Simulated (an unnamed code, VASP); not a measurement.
# SiC (Moissanite 3C) in two plane-wave programs, part 2 of 2

Wanted: the spread between two codes on one cell, functional and k mesh. The structure shown is the end of the unnamed-code relaxation below.

VASP 6.6.1 and the unnamed code.

So far: The structure; the unnamed code: relaxation, HSE06.

## Step 3: VASP: single point, HSE06

Level of this step: HSE06; plane waves and PAW (Si, C) (VASP).

The same cell, functional and mesh now go to VASP, with its own data sets.

Lines of VASP's logs that name or quote its potential files are left out.

The run reads the wave functions of an earlier VASP run, which isn't shown here.

The input, INCAR:

```
SYSTEM = SiC
PREC = Accurate
ENCUT = 520
EDIFF = 1E-06
NELM = 100
ISMEAR = 0
SIGMA = 0.01
LREAL = .FALSE.
ALGO = Normal
LHFCALC = .TRUE.
AEXX = 0.25
GGA = PE
HFSCREEN = 0.208
LASPH = .TRUE.
NBANDS = 10
PRECFOCK = Fast
LORBIT = 11
LWAVE = .FALSE.
LCHARG = .FALSE.
KPAR = 8
ISIF = 2
```

The input, POSCAR:

```
SiC
1.0
    0.0000000000      2.1746286613      2.1746286613
    2.1746286613      0.0000000000      2.1746286613
    2.1746286613      2.1746286613      0.0000000000
Si C
1 1
Direct
    0.0000000000      0.0000000000      0.0000000000
    0.2500000000      0.2500000000      0.2500000000
```

The input, KPOINTS:

```
Automatic mesh
0
Gamma
6 6 6
0 0 0
```

The projector-augmented-wave data sets are Si and C (PBE family, release 64).

Run with:

```
mpirun -np 8 vasp_std
```

Numbers of over 12 decimals in the logs are rounded to 6 here.

What it wrote:

```text
[banner, memory and clock lines left out]
running    8 mpi-ranks, on    1 nodes
 distrk:  each k-point on    1 cores,    8 groups
 distr:  one band on    1 cores,    1 groups

 POSCAR found type information on POSCAR SiC
 POSCAR found :  2 types and       2 ions
|                                                                             |
|           W    W    AA    RRRRR   N    N  II  N    N   GGGG   !!!           |
|           W    W   A  A   R    R  NN   N  II  NN   N  G    G  !!!           |
|           W    W  A    A  R    R  N N  N  II  N N  N  G       !!!           |
|           W WW W  AAAAAA  RRRRR   N  N N  II  N  N N  G  GGG   !            |
|           WW  WW  A    A  R   R   N   NN  II  N   NN  G    G                |
|           W    W  A    A  R    R  N    N  II  N    N   GGGG   !!!           |
|                                                                             |
|     For optimal performance we recommend to set                             |
|       NCORE = 2 up to number-of-cores-per-socket                            |
|     NCORE specifies how many cores store one orbital (NPAR=cpu/NCORE).      |
|     This setting can greatly improve the performance of VASP for DFT.       |
|     The default, NCORE=1 might be grossly inefficient on modern             |
|     multi-core architectures or massively parallel machines. Do your        |
|     Unfortunately you need to use the default for GW and RPA                |
|     calculations (for HF NCORE is supported but not extensively tested      |
|     yet).                                                                   |
|                                                                             |

 LDA part: xc-table for (Slater+PW92), standard interpolation
 found WAVECAR, reading the header
 POSCAR, INCAR and KPOINTS ok, starting setup
 FFT: planning ... GRIDC
 FFT: planning ... GRID_SOFT
 FFT: planning ... GRID
 reading WAVECAR
 the WAVECAR file was read successfully
 initial charge from wavefunction
 entering main loop
       N       E                     dE             d eps       ncg     rms          rms(c)
DAV:   1    -0.174149703454E+02   -0.17415E+02   -0.34851E-01   322   0.400E+00    0.291E+00
DAV:   2    -0.174162766050E+02   -0.13063E-02   -0.36171E-03   360   0.492E-01    0.184E+00
DAV:   3    -0.174157447876E+02    0.53182E-03   -0.24483E-04   372   0.111E-01    0.108E+00
DAV:   4    -0.174155654044E+02    0.17938E-03   -0.81085E-05   328   0.590E-02    0.615E-01
DAV:   5    -0.174155060236E+02    0.59381E-04   -0.25317E-05   326   0.360E-02    0.349E-01
DAV:   6    -0.174154879456E+02    0.18078E-04   -0.68965E-06   324   0.198E-02    0.199E-01
DAV:   7    -0.174154816915E+02    0.62541E-05   -0.22226E-06   312   0.115E-02    0.113E-01
DAV:   8    -0.174154799621E+02    0.17294E-05   -0.62014E-07   160   0.634E-03    0.657E-02
DAV:   9    -0.174154794566E+02    0.50555E-06   -0.26363E-07   160   0.449E-03
   1 F= -.17415479E+02 E0= -.17415479E+02  d E =-.484781E-85
```

OUTCAR, selected parts (step 3):

```text
ion  position               nearest neighbor table
   1  0.000  0.000  0.000-   2 1.88   2 1.88   2 1.88   2 1.88
   2  0.250  0.250  0.250-   1 1.88   1 1.88   1 1.88   1 1.88

  LATTYP: Found a face centered cubic cell.
 ALAT       =     4.3492573226

 Subroutine GETGRP returns: Found 24 space group operations
 (whereof 24 operations were pure point group operations)

The static configuration has the point symmetry T_d .

 Found     16 irreducible k-points:

   k-points           NKPTS =     16   k-points in BZ     NKDIM =    216   number of bands    NBANDS=     10

   dimension x,y,z NGX =    24 NGY =   24 NGZ =   24
   dimension x,y,z NGXF=    48 NGYF=   48 NGZF=   48

   ENCUT  =  520.0 eV  38.22 Ry    6.18 a.u.   5.72  5.72  5.72*2*pi/ulx,y,z

   NELECT =       8.0000    total number of electrons

 k-points in reciprocal lattice and weights: Automatic mesh
   0.00000000  0.00000000  0.00000000       0.005
   0.16666667  0.00000000  0.00000000       0.037
   0.33333333  0.00000000  0.00000000       0.037
   0.50000000  0.00000000  0.00000000       0.019
   0.16666667  0.16666667  0.00000000       0.028
   0.33333333  0.16666667  0.00000000       0.111
   0.50000000  0.16666667  0.00000000       0.111
  -0.33333333  0.16666667  0.00000000       0.111
  -0.16666667  0.16666667  0.00000000       0.056
[...]
-0.33333333  0.33333333  0.16666667       0.111
  -0.33333333  0.50000000  0.16666667       0.056

  exchange ACFDT corr.  =         0.00000000  see jH, gK, PRB 81, 115126

 average (electrostatic) potential at core
       1 -76.6297       2 -40.8542

 E-fermi :   7.6973

 k-point     1 :       0.0000    0.0000    0.0000
  band No.  band energies     occupation
      1      -9.4747      2.00000
      2       7.5606      2.00000
      3       7.5606      2.00000
      4       7.5606      2.00000
      5      15.1722      0.00000
      6      16.1901      0.00000
      7      16.1901      0.00000
      8      16.1901      0.00000
      9      23.6780      0.00000
    ...

 k-point     2 :       0.1667    0.0000    0.0000
  band No.  band energies     occupation
      1      -8.8860      2.00000
      2       4.9750      2.00000
      3       7.2015      2.00000
      4       7.2015      2.00000
      5      15.2139      0.00000
      6      16.7587      0.00000
      7      16.7587      0.00000
      8      17.4057      0.00000
      9      22.0243      0.00000
    ...

 k-point     3 :       0.3333    0.0000    0.0000
  band No.  band energies     occupation
      1      -7.2209      2.00000
      2       0.7638      2.00000
      3       6.6339      2.00000
      4       6.6339      2.00000
      5      14.5164      0.00000
      6      16.5272      0.00000
      7      16.5272      0.00000
      8      19.0687      0.00000
      9      23.4817      0.00000
    ...

  Total       -0.0513054     -0.0513054     -0.0513054      0.0000000     -0.0000000     -0.0000000
  in kB       -3.9965821     -3.9965821     -3.9965821      0.0000000     -0.0000000     -0.0000000
  external PRESSURE =      -3.9965821 kB  Pullay stress =       0.0000000 kB

  energy-cutoff  :      520.00
  volume of cell :       20.57
      direct lattice vectors                 reciprocal lattice vectors
     0.000000000  2.174628661  2.174628661    -0.229924313  0.229924313  0.229924313
     2.174628661  0.000000000  2.174628661     0.229924313 -0.229924313  0.229924313
     2.174628661  2.174628661  0.000000000     0.229924313  0.229924313 -0.229924313

 POSITION                                       TOTAL-FORCE (eV/Angst)
 -----------------------------------------------------------------------------------
      0.00000      0.00000      0.00000         0.000000      0.000000      0.000000
      1.08731      1.08731      1.08731        -0.000000     -0.000000     -0.000000
 -----------------------------------------------------------------------------------
    total drift:                                0.000001     -0.000000      0.000000

  FREE ENERGIE OF THE ION-ELECTRON SYSTEM (eV)
  ---------------------------------------------------
  free  energy   TOTEN  =       -17.4154794566 eV

  energy  without entropy=      -17.4154794566  energy(sigma->0) =      -17.41547946

 total charge
# of ion       s       p       d       tot
------------------------------------------
    1        0.718   0.991   0.000   1.709
    2        0.839   1.718   0.000   2.557
--------------------------------------------------
tot          1.557   2.709   0.000   4.266

[... 3 further parts left out ...]
```

The run ends at a pressure of -0.40 GPa.

## Step 4: Comparison

Known differences besides the potentials themselves: exact exchange at q = 0 is treated differently, which shows on coarse meshes; VASP keeps PBE cores, the unnamed code makes them for the functional; fixed occupations in the unnamed code, narrow Gaussian smearing in VASP; the cutoff is 420 eV in the unnamed code and 520 eV in VASP; the unnamed code's pressure holds a Pulay correction, VASP's none; VASP takes a coarser grid for exact exchange (PRECFOCK = Fast). Total energies have different zeros and are not compared.

Compared:

| quantity | unnamed code | VASP | difference |
| --- | --- | --- | --- |
| pressure (GPa) | 0.00 | -0.40 | +0.40 |
| gap on the k mesh (eV) | 2.224 | 2.228 | -0.004 |

A gap on the mesh is an upper bound, since the band edges may lie between its points.

## Step 5: Results

* difference in gap on the k mesh (single point, HSE06): -0.0036 eV

In words: The difference in gap on the k mesh is -0.0036 eV (single point, HSE06), within the 0.08 eV picked in this series as the mark of a large difference. 1 further pair of this series is not shown here. Such differences can come from data sets, numerical settings and the points named under the comparisons, not from the functional's error against experiment.

[Lines on the potential files, build, host, timing and source positions are cut from VASP's logs without a mark.]

[Logs are printed without paths, hosts, clocks, repeated set-up lines and the standing remarks that a program may print on its own settings, such as how far it seeks lower states.]

[Hosts, paths, dates, database ids (printed as entryN), source tags and the programs' standing remarks are cut or masked in the printed files.]

[VASP runs that did not converge can be left out without a line of their own.]
